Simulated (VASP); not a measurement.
# Zr5Ir3 (P6_3/mcm) in VASP: single point with PBE

Aim: the single point of Zr5Ir3 with PBE.

Program: VASP 6.6.1. These are calculated values, not measurements. Logs are shortened: lines on timing, memory, paths and dates and some standing lists are left out, and cuts for length are marked.

## 1. The crystal as given

The structure is hexagonal, space group P6_3/mcm (No. 193). Conventional cell: a = 8.043 Å, b = 8.043 Å, c = 5.521 Å, α = 90.00°, β = 90.00°, γ = 120.00°. Around Zr (site symmetry 32) lie 2 Zr at 2.76 Å and 6 Ir at 2.82 Å. Zr (site symmetry m2m) has 5 Ir at 2.79 to 3.03 Å as nearest neighbours. Ir (site symmetry m2m) has 9 Zr at 2.79 to 3.03 Å as nearest neighbours.

The cell comes from a database or a generator and needn't be the stable form of this composition.

## 2. Single point, PBE

The input, INCAR:

```
PREC = Accurate
ENCUT = 520
EDIFF = 1E-6
ISMEAR = 0
SIGMA = 0.1
LREAL = Auto
LASPH = True
NELM = 100
ALGO = Fast
ISIF = 2
LWAVE = False
LCHARG = True
GGA = PE
LELF = True
LVHAR = True
NBANDS = 101
```

The input, KPOINTS:

```
Automatic mesh
0
Gamma
  3 3 4
```

The input, POSCAR:

```
Zr5Ir3
1.0
    8.0426490000      0.0000000000      0.0000000000
   -4.0213250000      6.9651390000      0.0000000000
    0.0000000000      0.0000000000      5.5212790000
Zr Ir
10 6
Direct
    0.3333330000      0.6666670000      0.5000000000
    0.6666670000      0.3333330000      0.5000000000
    0.6666670000      0.3333330000      0.0000000000
    0.3333330000      0.6666670000      0.0000000000
    0.7570010000      0.0000000000      0.2500000000
    0.0000000000      0.7570010000      0.2500000000
    0.2429990000      0.2429990000      0.2500000000
    0.2429990000      0.0000000000      0.7500000000
    0.0000000000      0.2429990000      0.7500000000
    0.7570010000      0.7570010000      0.7500000000
    0.3973750000      0.0000000000      0.2500000000
    0.0000000000      0.3973750000      0.2500000000
    0.6026250000      0.6026250000      0.2500000000
    0.6026250000      0.0000000000      0.7500000000
    0.0000000000      0.6026250000      0.7500000000
    0.3973750000      0.3973750000      0.7500000000
```

Potentials or basis: VASP PAW PBE potentials, release 64 (Zr_sv, Ir).

On the command line:

```sh
$ cat potpaw_PBE.64/Zr_sv/POTCAR potpaw_PBE.64/Ir/POTCAR > POTCAR
$ mpirun -np 1 vasp_std > vasp.out
```

OUTCAR:

```text
PREC = Accurate
   ENCUT = 520
   EDIFF = 1E-6
   ISMEAR = 0
   LREAL = Auto
   LASPH = True
   NELM = 100
   ISIF = 2
   GGA = PE

 ion  position               nearest neighbor table
   1  0.333  0.667  0.500-   4 2.76   4 2.76  15 2.82  11 2.82  12 2.82  14 2.82  13 2.82  16 2.82
                             6 3.40   8 3.40   5 3.40   9 3.40  10 3.40   7 3.40
   2  0.667  0.333  0.500-   3 2.76   3 2.76  12 2.82  14 2.82  15 2.82  11 2.82  16 2.82  13 2.82
                             9 3.40   5 3.40   8 3.40   6 3.40   7 3.40  10 3.40
   3  0.667  0.333  0.000-   2 2.76   2 2.76  12 2.82  14 2.82  15 2.82  11 2.82  16 2.82  13 2.82
                             9 3.40   5 3.40   8 3.40   6 3.40   7 3.40  10 3.40
   4  0.333  0.667  0.000-   1 2.76   1 2.76  15 2.82  11 2.82  12 2.82  14 2.82  13 2.82  16 2.82
                             6 3.40   8 3.40   5 3.40   9 3.40  10 3.40   7 3.40
   5  0.757  0.000  0.250-  12 2.79  13 2.79  11 2.89  14 3.03  14 3.03   9 3.38   9 3.38  10 3.38
                            10 3.38   7 3.39   6 3.39   3 3.40   2 3.40   4 3.40   1 3.40
   6  0.000  0.757  0.250-  13 2.79  11 2.79  12 2.89  15 3.03  15 3.03  10 3.38  10 3.38   8 3.38
                             8 3.38   5 3.39   7 3.39   4 3.40   1 3.40   2 3.40   3 3.40
   7  0.243  0.243  0.250-  12 2.79  11 2.79  13 2.89  16 3.03  16 3.03   9 3.38   9 3.38   8 3.38
                             8 3.38   5 3.39   6 3.39   3 3.40   2 3.40   4 3.40   1 3.40
   8  0.243  0.000  0.750-  15 2.79  16 2.79  14 2.89  11 3.03  11 3.03   6 3.38   6 3.38   7 3.38
                             7 3.38  10 3.39   9 3.39   4 3.40   1 3.40   2 3.40   3 3.40
   9  0.000  0.243  0.750-  16 2.79  14 2.79  15 2.89  12 3.03  12 3.03   7 3.38   7 3.38   5 3.38
                             5 3.38   8 3.39  10 3.39   3 3.40   2 3.40   4 3.40   1 3.40
  10  0.757  0.757  0.750-  15 2.79  14 2.79  16 2.89  13 3.03  13 3.03   6 3.38   6 3.38   5 3.38
                             5 3.38   8 3.39   9 3.39   4 3.40   1 3.40   2 3.40   3 3.40
  11  0.397  0.000  0.250-   6 2.79   7 2.79   1 2.82   4 2.82   3 2.82   2 2.82   5 2.89   8 3.03
                             8 3.03  14 3.22  14 3.22
  12  0.000  0.397  0.250-   7 2.79   5 2.79   2 2.82   3 2.82   1 2.82   4 2.82   6 2.89   9 3.03
                             9 3.03  15 3.22  15 3.22
  13  0.603  0.603  0.250-   6 2.79   5 2.79   1 2.82   4 2.82   3 2.82   2 2.82   7 2.89  10 3.03
                            10 3.03  16 3.22  16 3.22
  14  0.603  0.000  0.750-   9 2.79  10 2.79   2 2.82   3 2.82   1 2.82   4 2.82   8 2.89   5 3.03
                             5 3.03  11 3.22  11 3.22
  15  0.000  0.603  0.750-  10 2.79   8 2.79   1 2.82   4 2.82   3 2.82   2 2.82   9 2.89   6 3.03
                             6 3.03  12 3.22  12 3.22
  16  0.397  0.397  0.750-   9 2.79   8 2.79   2 2.82   3 2.82   1 2.82   4 2.82  10 2.89   7 3.03
                             7 3.03  13 3.22  13 3.22

  LATTYP: Found a hexagonal cell.
 ALAT       =     8.0426490000
 C/A-ratio  =     0.6865000574

  Lattice vectors:

 A1 = (   8.0426490000,   0.0000000000,   0.0000000000)
 A2 = (  -4.0213250000,   6.9651390000,   0.0000000000)
 A3 = (   0.0000000000,   0.0000000000,   5.5212790000)

[... 160 lines left out ...]
     AMIX_MAG =   1.60;   BMIX_MAG =  1.00
  volume/ion in A,a.u.               =      19.33       130.45
  Fermi-wavevector in a.u.,A,eV,Ry     =   1.351455  2.553880 24.850112  1.826432
  Thomas-Fermi vector in A             =   2.478876
   LORBIT       =      0    0 simple, 1 ext, 2 COOP (PROOUT), +10 PAW based schemes
   GGA     = PE    functional components
   LHFCALC =     F    Hartree Fock is set to
   AEXX    =    0.0000 exact exchange contribution
   IVDW    =     0    specifies the selected vdW correction
   LEPSILON=     F    determine dielectric tensor
   LRPA    =     F    only Hartree local field effects (RPA)
 non-spin polarized calculation
 RMM-DIIS sequential band-by-band and
 Gauss-broadening in eV      SIGMA  =   0.10
  energy-cutoff  :      520.00
  volume of cell :      309.29
 maximum number of plane-waves:      8372
 NGX is ok and might be reduce to    60
   NGX = 29   NGY = 29   NGZ = 21

 number of electron     174.0000007 magnetization

 Free energy of the ion-electron system (eV)
  ---------------------------------------------------
  ext. energy  EPLUGINS =         0.00000000
  ---------------------------------------------------
  free energy    TOTEN  =      -150.42662901 eV

  energy without entropy =     -150.33678658  energy(sigma->0) =     -150.38170780

 E-fermi :   9.4506     XC(G=0): -11.9973

 val. band max:        9.4403464934   @ k =   0.0000   0.0000   0.5000
 cond. band min:       9.4506425620   @ k =   0.3333  -0.0000   0.0000
 fundamental gap:      0.0102960686
 Fermi energy:         9.4506007322

 k-point     1 :       0.0000    0.0000    0.0000
  band No.  band energies     occupation
      1     -39.5502      2.00000
      2     -39.5178      2.00000
      3     -39.5177      2.00000
      4     -39.5006      2.00000
      5     -39.4945      2.00000
      6     -39.4944      2.00000
[... 907 lines left out ...]
     98      10.6035      0.00000
     99      10.9360      0.00000
 [bands above 99 left out]

------------------------ aborting loop because EDIFF is reached ----------------------------------------

  FORCE on cell =-STRESS in cart. coord.  units (eV):
  Direction    XX          YY          ZZ          XY          YZ          ZX
  --------------------------------------------------------------------------------------
  -------------------------------------------------------------------------------------
  Total        2.8785436      2.8785441      3.2181717     -0.0000002      0.0000000      0.0000000
  in kB       14.9112754     14.9112782     16.6705989     -0.0000011      0.0000000      0.0000000
  external PRESSURE =      15.4977175 kB  Pullay stress =       0.0000000 kB

 VOLUME and BASIS-vectors are now :
 -----------------------------------------------------------------------------
  energy-cutoff  :      520.00
  volume of cell :      309.29
      direct lattice vectors                 reciprocal lattice vectors
     8.042649000  0.000000000  0.000000000     0.124337143  0.071786085  0.000000000
    -4.021325000  6.965139000  0.000000000     0.000000000  0.143572153  0.000000000
     0.000000000  0.000000000  5.521279000     0.000000000  0.000000000  0.181117455

 POSITION                                       TOTAL-FORCE (eV/Angst)
 -----------------------------------------------------------------------------------
     -0.00000      4.64343      2.76064         0.000000      0.000000      0.000000
      4.02133      2.32171      2.76064         0.000000      0.000000      0.000000
      4.02133      2.32171      0.00000         0.000000      0.000000      0.000000
     -0.00000      4.64343      0.00000         0.000000      0.000000      0.000000
      6.08829      0.00000      1.38032         0.036605      0.000000      0.000000
     -3.04415      5.27262      1.38032        -0.018303      0.031701     -0.000000
[... 8 lines left out ...]
     -2.42335      4.19737      4.14096        -0.020177      0.034948      0.000000
      1.59797      2.76777      4.14096        -0.020177     -0.034948      0.000000
 -----------------------------------------------------------------------------------
    total drift:                                0.000000     -0.000000      0.000000

  FREE ENERGIE OF THE ION-ELECTRON SYSTEM (eV)
  ---------------------------------------------------
  free  energy   TOTEN  =      -150.4266290114 eV

  energy  without entropy=     -150.3367865839  energy(sigma->0) =     -150.38170780
```

OSZICAR:

```text
N       E                     dE             d eps       ncg     rms          rms(c)
DAV:   1     0.224154895410E+04    0.22415E+04   -0.85033E+04  1826   0.173E+03
DAV:   2     0.823898210275E+02   -0.21592E+04   -0.21060E+04  1895   0.559E+02
DAV:   3    -0.131681201204E+03   -0.21407E+03   -0.20468E+03  2892   0.151E+02
[... 29 lines left out ...]
RMM:  33    -0.150426626139E+03   -0.86330E-06   -0.14739E-05  2025   0.137E-02    0.611E-03
RMM:  34    -0.150426626993E+03   -0.85475E-06   -0.18217E-05  2224   0.135E-02    0.544E-03
RMM:  35    -0.150426627332E+03   -0.33822E-06   -0.11487E-05  2064   0.126E-02    0.657E-03
RMM:  36    -0.150426628261E+03   -0.92908E-06   -0.12837E-05  2020   0.119E-02    0.550E-03
RMM:  37    -0.150426629011E+03   -0.75086E-06   -0.99726E-06  1915   0.112E-02
   1 F= -.15042663E+03 E0= -.15038171E+03  d E =-.898424E-01
```

stdout:

```text
POSCAR found type information on POSCAR ZrIr
 POSCAR found :  2 types and      16 ions
 scaLAPACK will be used
 LDA part: xc-table for (Slater+PW92), standard interpolation
 POSCAR, INCAR and KPOINTS ok, starting setup
 FFT: planning ... GRIDC
 FFT: planning ... GRID_SOFT
 FFT: planning ... GRID
 WAVECAR not read
 entering main loop
WARNING in EDDRMM: call to ZHEGV failed, returncode =   8  4     86
WARNING in EDDRMM: call to ZHEGV failed, returncode =   8  4     61
WARNING in EDDRMM: call to ZHEGV failed, returncode =   8  4     44
WARNING in EDDRMM: call to ZHEGV failed, returncode =   8  4     51
WARNING in EDDRMM: call to ZHEGV failed, returncode =   6  3     87
WARNING in EDDRMM: call to ZHEGV failed, returncode =   6  3     82
WARNING in EDDRMM: call to ZHEGV failed, returncode =   8  4     67
WARNING in EDDRMM: call to ZHEGV failed, returncode =   6  3     74
WARNING in EDDRMM: call to ZHEGV failed, returncode =   6  3     85
WARNING in EDDRMM: call to ZHEGV failed, returncode =   6  3     85
[... 4 lines left out ...]
WARNING in EDDRMM: call to ZHEGV failed, returncode =   6  3     59
WARNING in EDDRMM: call to ZHEGV failed, returncode =   8  4     66
WARNING in EDDRMM: call to ZHEGV failed, returncode =   6  3     54
WARNING in EDDRMM: call to ZHEGV failed, returncode =   8  4     62
WARNING in EDDRMM: call to ZHEGV failed, returncode =   6  3     53
WARNING in EDDRMM: call to ZHEGV failed, returncode =   6  3     97
WARNING in EDDRMM: call to ZHEGV failed, returncode =   6  3     36
WARNING in EDDRMM: call to ZHEGV failed, returncode =   8  4     55
WARNING in EDDRMM: call to ZHEGV failed, returncode =   8  4     46
WARNING in EDDRMM: call to ZHEGV failed, returncode =   6  3     50
```

It took 16 min on 1 thread of AMD EPYC 9R45 (Zen 5), shared host; peak memory 0.46 GiB.

What came out:

| Property | Result |
| --- | --- |
| Free energy | -150.4266 eV |
| Pressure | 1.5 GPa |
| Largest force | 0.040 eV/Å |
| Band gap on the k mesh | none (metal or under the smearing width) |

Forces in eV/Å, atoms in the order of the input:
```
Zr   0.000  0.000  0.000
Zr   0.000  0.000  0.000
Zr   0.000  0.000  0.000
Zr   0.000  0.000  0.000
Zr   0.037  0.000  0.000
Zr  -0.018  0.032  0.000
Zr  -0.018 -0.032  0.000
Zr  -0.037  0.000  0.000
Zr   0.018 -0.032  0.000
Zr   0.018  0.032  0.000
Ir  -0.040  0.000  0.000
Ir   0.020 -0.035  0.000
Ir   0.020  0.035  0.000
Ir   0.040  0.000  0.000
Ir  -0.020  0.035  0.000
Ir  -0.020 -0.035  0.000
```

Levels at points of the mesh, in eV from the Fermi level:
```
           k point  band 86  band 87  band 88  band 89  band 90  band 91
(0.00, 0.00, 0.00)    -0.28    -0.25    -0.24    -0.20    -0.20     0.07
(0.00, 0.00, 0.50)    -0.10    -0.01    -0.01     0.35     0.35     0.63
```

The run has no spin-orbit coupling, so splittings on Ir are missing.
